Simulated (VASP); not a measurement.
# MgBr2 (P-3m1) in VASP: a series of runs

The runs below take MgBr2 through single point, with PBEsol.

Program: VASP 6.6.1. These are calculated values, not measurements. Logs are shortened: lines on timing, memory, paths and dates and some standing lists are left out, and cuts for length are marked.

## Step 1: The crystal as given

Symmetry: P-3m1, No. 164, trigonal system. Conventional cell: a = 3.810 Å, b = 3.810 Å, c = 6.260 Å, α = 90.00°, β = 90.00°, γ = 120.00°. Mg (site symmetry -3m) has 6 Br at 2.70 Å as nearest neighbours. Br (site symmetry 3m) has 3 Mg at 2.70 Å as nearest neighbours.

## Step 2: Single point, PBEsol (strained and moved within a subgroup)

Input file INCAR:

```
ALGO = Fast
EDIFF = 1E-7
ENCUT = 520
GGA = PS
ISIF = 2
ISMEAR = 0
LASPH = T
LCHARG = F
LREAL = F
LWAVE = F
NBANDS = 15
NELM = 100
PREC = Accurate
SIGMA = 0.02
```

Input file KPOINTS:

```
k-points
0
Gamma
  9 9 4
```

Input file POSCAR:

```
MgBr2
1.0
    3.6173677204      0.2286000834     -0.1146429418
   -1.6107103806      3.2470256767      0.1146347933
   -0.1883634000      0.1087362000      6.2300146000
Mg Br
1 2
Direct
   -0.0025815068      0.0025815068      0.0047149295
    0.3519151265      0.6480848735      0.2529620124
    0.6506663803      0.3493336197      0.7423230581
```

Potentials or basis: VASP PAW PBE potentials, release 64 (Mg, Br).

Launch:

```bash
> cat potpaw_PBE.64/Mg/POTCAR potpaw_PBE.64/Br/POTCAR > POTCAR
> mpirun -np 1 vasp_std > vasp.out
```

OUTCAR:

```text
EDIFF = 1E-7
   ENCUT = 520
   GGA = PS
   ISIF = 2
   ISMEAR = 0
   LASPH = T
   LREAL = F
   NELM = 100
   PREC = Accurate

 ion  position               nearest neighbor table
   1  0.997  0.003  0.005-   2 2.55   3 2.56   2 2.72   2 2.72   3 2.79   3 2.79
   2  0.352  0.648  0.253-   1 2.55   1 2.72   1 2.72
   3  0.651  0.349  0.742-   1 2.56   1 2.79   1 2.79

  LATTYP: Found a base centered monoclinic cell.
 ALAT       =     6.0412136175
 B/A-ratio  =     0.6643216291
 C/A-ratio  =     1.0318804010
 COS(beta)  =    -0.0727936945

  Lattice vectors:

 A1 = (   1.6107103806,  -3.2470256767,  -0.1146347933)
 A2 = (   3.6173677204,   0.2286000834,  -0.1146429418)
 A3 = (  -0.1883634000,   0.1087362000,   6.2300146000)

Analysis of symmetry for initial positions (statically):
=====================================================================
 Subroutine PRICEL returns:
 Original cell was already a primitive cell.

 Routine SETGRP: Setting up the symmetry group for a
 base centered monoclinic supercell.

 Subroutine GETGRP returns: Found  2 space group operations
 (whereof  2 operations were pure point group operations)
 out of a pool of  4 trial point group operations.

The static configuration has the point symmetry C_1h.

Analysis of symmetry for dynamics (positions and initial velocities):
=====================================================================
 Subroutine PRICEL returns:
 Original cell was already a primitive cell.

 Routine SETGRP: Setting up the symmetry group for a
 base centered monoclinic supercell.

 Subroutine GETGRP returns: Found  2 space group operations
 (whereof  2 operations were pure point group operations)
 out of a pool of  4 trial point group operations.

The dynamic configuration has the point symmetry C_1h.

 Subroutine INISYM returns: Found  2 space group operations
 (whereof  2 operations are pure point group operations),
 and found     1 'primitive' translations

----------------------------------------------------------------------------------------

                                     Primitive cell

  volume of cell :      75.3697

  direct lattice vectors                    reciprocal lattice vectors
     3.617367720  0.228600083 -0.114642942     0.268231923  0.132853915  0.005791166
    -1.610710381  3.247025677  0.114634793    -0.019061350  0.298723056 -0.005790110
    -0.188363400  0.108736200  6.230014600     0.005286663 -0.003051886  0.160726375

  length of vectors
     3.626396314  3.626390052  6.233809930     0.299386147  0.299386581  0.160842254

  position of ions in fractional coordinates (direct lattice)
     0.997418493  0.002581507  0.004714929
     0.351915127  0.648084873  0.252962012
     0.650666380  0.349333620  0.742323058

  ion indices of the primitive-cell ions
   primitive index   ion index
                 1           1
                 2           2
                 3           3

----------------------------------------------------------------------------------------

 KPOINTS: k-points

Automatic generation of k-mesh.
 Grid dimensions read from file:
 generate k-points for:    9    9    4

 Generating k-lattice:

  Cartesian coordinates                     Fractional coordinates (reciprocal lattice)
     0.029803547  0.014761546  0.000643463     0.111111111 -0.000000000 -0.000000000
    -0.002117928  0.033191451 -0.000643346     0.000000000  0.111111111  0.000000000
     0.001321666 -0.000762971  0.040181594     0.000000000  0.000000000  0.250000000

  Length of vectors
     0.033265127  0.033265176  0.040210563

  Shift w.r.t. Gamma in fractional coordinates (k-lattice)
     0.000000000  0.000000000  0.000000000

 Subroutine IBZKPT returns following result:
 ===========================================

 Found     95 irreducible k-points:

 Following reciprocal coordinates:
            Coordinates               Weight
  0.000000  0.000000  0.000000      1.000000
  0.111111  0.000000  0.000000      4.000000
  0.222222  0.000000  0.000000      4.000000
  0.333333 -0.000000 -0.000000      4.000000
  0.444444  0.000000  0.000000      4.000000
  0.111111  0.111111  0.000000      2.000000
[... 16 lines left out ...]
 -0.333333  0.333333  0.000000      2.000000
  0.444444  0.444444  0.000000      2.000000
 [... further k-points ...]
   k-points           NKPTS =     95   k-points in BZ     NKDIM =     95   number of bands    NBANDS=     15
   number of dos      NEDOS =    301   number of ions     NIONS =      3
   total plane-waves  NPLWV =  37632
   dimension x,y,z NGX =    28 NGY =   28 NGZ =   48
   dimension x,y,z NGXF=    56 NGYF=   56 NGZF=   96
   ions per type =               1   2
   NGX,Y,Z   is equivalent  to a cutoff of  12.84, 12.84, 12.80 a.u.
   NGXF,Y,Z  is equivalent  to a cutoff of  25.67, 25.67, 25.60 a.u.
 SYSTEM =  unknown system
   PREC   = accura    normal or accurate (medium, high low for compatibility)
   ISTART =      0    job   : 0-new  1-cont  2-samecut
   ICHARG =      2    charge: 1-file 2-atom 10-const
   ISPIN  =      1    spin polarized calculation?
   LNONCOLLINEAR =      F non collinear calculations
   LSORBIT =      F    spin-orbit coupling
   LASPH  =      T    aspherical Exc in radial PAW
   ENCUT  =  520.0 eV  38.22 Ry    6.18 a.u.   6.74  6.74 11.59*2*pi/ulx,y,z
   NELM   =    100;   NELMIN=  2; NELMDL= -5     # of ELM steps
   EDIFF  = 0.1E-06   stopping-criterion for ELM
   LREAL  =      F    real-space projection
   EDIFFG = 0.1E-05   stopping-criterion for IOM
   NSW    =      0    number of steps for IOM
   IBRION =     -1    ionic relax: 0-MD 1-quasi-New 2-CG
   NFREE  =      0    steps in history (QN), initial steepest desc. (CG)
   ISIF   =      2    stress and relaxation
   ISYM   =      2    0-nonsym 1-usesym 2-fastsym
   POTIM  = 0.5000    time-step for ionic-motion
   TEBEG  =    0.0;   TEEND  =   0.0 temperature during run
   PSTRESS=    0.0 pullay stress
   NELECT =      16.0000    total number of electrons
   NUPDOWN=      -1.0000    fix difference up-down
   EMIN   =  10.00;   EMAX   =-10.00  energy-range for DOS
   EFERMI =   0.00;   METHOD = LEGACY
   ISMEAR =     0;   SIGMA  =   0.02  broadening in eV -4-tet -1-fermi 0-gaus
   EFERMI_NEDOS =   21; number of points for ismear=-14 and -15
   IALGO  =     68    algorithm
   IMIX   =      4    mixing-type and parameters
     AMIX     =   0.40;   BMIX     =  1.00
     AMIX_MAG =   1.60;   BMIX_MAG =  1.00
  volume/ion in A,a.u.               =      25.12       169.54
  Fermi-wavevector in a.u.,A,eV,Ry     =   0.976598  1.845503 12.976477  0.953744
  Thomas-Fermi vector in A             =   2.107230
   LORBIT       =      0    0 simple, 1 ext, 2 COOP (PROOUT), +10 PAW based schemes
   GGA     = PS    functional components
   LHFCALC =     F    Hartree Fock is set to
   AEXX    =    0.0000 exact exchange contribution
   IVDW    =     0    specifies the selected vdW correction
   LEPSILON=     F    determine dielectric tensor
   LRPA    =     F    only Hartree local field effects (RPA)
 non-spin polarized calculation
 RMM-DIIS sequential band-by-band and
 Gauss-broadening in eV      SIGMA  =   0.02
  energy-cutoff  :      520.00
  volume of cell :       75.37
 maximum number of plane-waves:      2045
   NGX = 13   NGY = 13   NGZ = 23

 number of electron      16.0000000 magnetization

 Free energy of the ion-electron system (eV)
  ---------------------------------------------------
  ext. energy  EPLUGINS =         0.00000000
  ---------------------------------------------------
  free energy    TOTEN  =        -9.76359423 eV

  energy without entropy =       -9.76359423  energy(sigma->0) =       -9.76359423

 E-fermi :   1.0852     XC(G=0):  -8.8587

 val. band max:        0.9211026182   @ k =   0.0000   0.0000   0.0000
 cond. band min:       4.7999788752   @ k =   0.0000   0.0000   0.0000
 fundamental gap:      3.8788762570
 Fermi energy:         1.0851814184

 k-point     1 :       0.0000    0.0000    0.0000
  band No.  band energies     occupation
      1     -13.3978      2.00000
      2     -12.6435      2.00000
      3      -3.2368      2.00000
      4       0.0526      2.00000
      5       0.4194      2.00000
      6       0.4974      2.00000
      7       0.6025      2.00000
      8       0.9211      2.00000
      9       4.8000      0.00000
     10       6.5438      0.00000
     11       8.9961      0.00000
     12       9.8571      0.00000
     13      10.1131      0.00000
     14      10.9002      0.00000
     15      11.8164      0.00000

 k-point     2 :       0.1111    0.0000    0.0000
  band No.  band energies     occupation
      1     -13.3368      2.00000
      2     -12.6100      2.00000
      3      -3.1377      2.00000
      4      -0.3806      2.00000
      5       0.1045      2.00000
      6       0.2676      2.00000
      7       0.5739      2.00000
      8       0.7940      2.00000
      9       5.3349      0.00000
     10       7.0518      0.00000
     11       8.7233      0.00000
     12       9.7485      0.00000
     13      10.1562      0.00000
     14      10.7435      0.00000
     15      11.5114      0.00000

 k-point     3 :       0.2222    0.0000    0.0000
  band No.  band energies     occupation
      1     -13.1720      2.00000
      2     -12.5267      2.00000
      3      -2.8730      2.00000
      4      -1.3830      2.00000
      5      -0.7392      2.00000
      6       0.0378      2.00000
      7       0.4576      2.00000
      8       0.6725      2.00000
      9       6.2408      0.00000
     10       7.6124      0.00000
     11       8.2156      0.00000
     12       9.1845      0.00000
     13      10.3256      0.00000
     14      10.7215      0.00000
     15      11.6851      0.00000
[... 343 lines left out ...]
 k-point    23 :      -0.3333    0.3333    0.0000
  band No.  band energies     occupation
      1     -12.7971      2.00000
      2     -12.3444      2.00000
      3      -2.3372      2.00000
      4      -1.9847      2.00000
      5      -1.4482      2.00000
      6      -1.0028      2.00000
      7      -0.0585      2.00000
      8       0.0773      2.00000
      9       6.1691      0.00000
     10       6.8442      0.00000
     11       8.2012      0.00000
     12       8.7821      0.00000
     13       9.9225      0.00000
     14      10.8729      0.00000
     15      11.8046      0.00000

 k-point    24 :       0.4444    0.4444    0.0000
  band No.  band energies     occupation
      1     -12.5303      2.00000
      2     -12.2770      2.00000
      3      -2.8125      2.00000
      4      -2.1360      2.00000
      5      -1.4237      2.00000
      6      -0.9403      2.00000
      7      -0.7013      2.00000
      8      -0.4050      2.00000
      9       5.8751      0.00000
     10       6.9765      0.00000
     11       7.4390      0.00000
     12       8.6182      0.00000
     13      10.0659      0.00000
     14      11.7579      0.00000
     15      12.4885      0.00000

 [... further k-points ...]
[... 5 lines left out ...]
  --------------------------------------------------------------------------------------
  -------------------------------------------------------------------------------------
  Total        1.4562340     -0.0021169     -0.2943333     -1.2629688     -0.2916372      0.5051359
  in kB       30.9560198     -0.0450003     -6.2568156    -26.8476675     -6.1995032     10.7379694
  external PRESSURE =       8.2180680 kB  Pullay stress =       0.0000000 kB

 VOLUME and BASIS-vectors are now :
 -----------------------------------------------------------------------------
  energy-cutoff  :      520.00
  volume of cell :       75.37
      direct lattice vectors                 reciprocal lattice vectors
     3.617367720  0.228600083 -0.114642942     0.268231923  0.132853915  0.005791166
    -1.610710381  3.247025677  0.114634793    -0.019061350  0.298723056 -0.005790110
    -0.188363400  0.108736200  6.230014600     0.005286663 -0.003051886  0.160726375

 POSITION                                       TOTAL-FORCE (eV/Angst)
 -----------------------------------------------------------------------------------
      3.60298      0.23690     -0.08468         0.001372     -0.000792     -0.266333
      0.18148      2.21230      1.60991         0.028399     -0.016396     -0.323240
      1.65120      1.36376      4.59013        -0.029772      0.017187      0.589572
 -----------------------------------------------------------------------------------
    total drift:                               -0.000063      0.000044     -0.000118

  FREE ENERGIE OF THE ION-ELECTRON SYSTEM (eV)
  ---------------------------------------------------
  free  energy   TOTEN  =        -9.7635942318 eV

  energy  without entropy=       -9.7635942318  energy(sigma->0) =       -9.76359423
```

Run time: 40 s. Hardware: 1 thread of Intel Xeon 6975P-C (Granite Rapids), shared host; peak memory 0.25 GiB.

Results:

```
Free energy            : -9.7636 eV
Pressure               : 0.8 GPa
Largest force          : 0.591 eV/Å
Band gap on the k mesh : 3.88 eV, direct
```

Forces in eV/Å, atoms in the order of the input:
```
Mg   0.001 -0.001 -0.266
Br   0.028 -0.016 -0.323
Br  -0.030  0.017  0.590
```

Stress tensor (GPa, compression positive):
```
 3.10 -2.68  1.07
-2.68  0.00 -0.62
 1.07 -0.62 -0.63
```

Levels at points of the mesh, in eV from the valence-band top:
```
           k point  band 4  band 5  band 6  band 7  band 8  band 9  band 10  band 11  band 12  band 13
(0.00, 0.00, 0.00)   -0.87   -0.50   -0.42   -0.32    0.00    3.88     5.62     8.07     8.94     9.19
(0.00, 0.00, 0.50)   -2.15   -0.86   -0.42   -0.40   -0.09    5.30     5.55     7.81     8.72     8.92
```

Caveat: the PAW data sets were made with another functional, which shifts forces and pressure a little; the cell's inner coordinates are idealised or old, which leaves forces on the atoms; this functional lacks dispersion, which binds the layers, so the pressure and a relaxed spacing across them are unreliable.

## Step 3: Single point, PBEsol

Input file INCAR:

```
PREC     = Accurate       # precision mode
ENCUT    = 520            # plane-wave cutoff, eV
EDIFF    = 1E-6           # SCF threshold, eV
ISMEAR   = 0              # smearing method
SIGMA    = 0.1            # smearing width, eV
LREAL    = False          # projectors in reciprocal space
LASPH    = True           # aspherical terms in the spheres
NELM     = 100            # most SCF steps
ALGO     = Normal         # electronic algorithm
ISIF     = 2              # what is computed and relaxed
LWAVE    = False          # write WAVECAR
LCHARG   = False          # write CHGCAR
GGA      = PS             # functional
NBANDS   = 15             # bands
```

Input file KPOINTS:

```
regular mesh
0
Gamma
  6 6 4
```

Input file POSCAR:

```
MgBr2
1.0
    3.8100013907      0.0000000000      0.0000000000
   -1.9050006953      3.2995579928      0.0000000000
    0.0000000000      0.0000000000      6.2600000000
Mg Br
1 2
Direct
    0.0000000000      0.0000000000      0.0000000000
    0.3333333333      0.6666666667      0.2500000000
    0.6666666667      0.3333333333      0.7500000000
```

Potentials or basis: VASP PAW PBE potentials, release 64 (Mg, Br).

Launch:

```bash
> cat potpaw_PBE.64/Mg/POTCAR potpaw_PBE.64/Br/POTCAR > POTCAR
> mpirun -np 1 vasp_std > vasp.out
```

It took 18 s on 1 thread of Intel Xeon Platinum 8488C (Sapphire Rapids), shared host; peak memory 0.18 GiB.

The run converged. Its results:

```
Free energy            : -9.9178 eV
Pressure               : -1.0 GPa
Largest force          : 0.411 eV/Å
Band gap on the k mesh : 4.11 eV, direct
```

Forces on the atoms (eV/Å):
```
Mg   0.000  0.000  0.000
Br   0.000  0.000 -0.411
Br   0.000  0.000  0.411
```

Stress tensor (GPa, compression positive):
```
-0.70  0.00  0.00
 0.00 -0.70  0.00
 0.00  0.00 -1.61
```

Levels at points of the mesh, in eV from the valence-band top:
```tsv
k point	band 6	band 7	band 8	band 9	band 10	band 11
(0.00, 0.00, 0.00)	-0.05	-0.05	0.00	4.11	5.86	8.93
(0.50, 0.00, 0.00)	-1.27	-0.91	-0.45	5.33	6.46	6.74
(0.00, 0.00, 0.50)	-0.33	-0.17	-0.17	5.47	5.82	8.73
(0.50, 0.00, 0.50)	-1.06	-0.80	-0.72	5.10	6.18	7.15
```

Caveat: the PAW data sets were made with another functional, which shifts forces and pressure a little; the cell's inner coordinates are idealised or old, which leaves forces on the atoms; this functional lacks dispersion, which binds the layers, so the pressure and a relaxed spacing across them are unreliable. A hybrid or GW would open this gap; PBEsol tends to underestimate it.
